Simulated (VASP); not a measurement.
A run of VASP 6.6.1:

INCAR

```
SYSTEM = Ti3Fe
  ALGO = Normal
  EDIFF = 1E-7
  ENCUT = 520
  GGA = PE
  ISIF = 2
  ISMEAR = -1
  ISPIN = 2
  LASPH = .True.
  LCHARG = .False.
  LMAXMIX = 4
  LORBIT = 11
  LREAL = .False.
  LWAVE = .False.
  MAGMOM = 3 1 1 1
  NBANDS = 34
  NELM = 150
  PREC = Accurate
  SIGMA = 0.05
```

KPOINTS

```
k-points
0
Gamma
  10 10 4
  0 0 0
```

File POSCAR:

```
Ti3Fe
1.0
    2.9985651370      0.0000000000      0.0000000000
   -1.4992825685      2.5968335835      0.0000000000
    0.0000000000      0.0000000000      8.0415570000
Fe Ti
1 3
Direct
    0.6683130000      0.3236830000     -0.0053500000
    0.3332770000      0.6705130000      0.7812110000
    0.3286250000      0.6600360000      0.2143760000
    0.6761330000      0.3340580000      0.5002260000
```

Potentials or basis: VASP PAW PBE potentials, release 64 (Fe, Ti_sv).

Launch:

```sh
$ cat potpaw_PBE.64/Fe/POTCAR potpaw_PBE.64/Ti_sv/POTCAR > POTCAR
$ mpirun -np 1 vasp_std > vasp.out
```

Hardware: 1 thread of AMD EPYC 9R45 96-Core Processor (Zen 5), on a shared host.

Task: How long does it take, and how much memory?

Result: Wall time 14 min on 1 thread of AMD EPYC 9R45 96-Core Processor (Zen 5), with other jobs on the host, peak memory 0.64 GiB. Counts: scf iterations 22, k points 204.
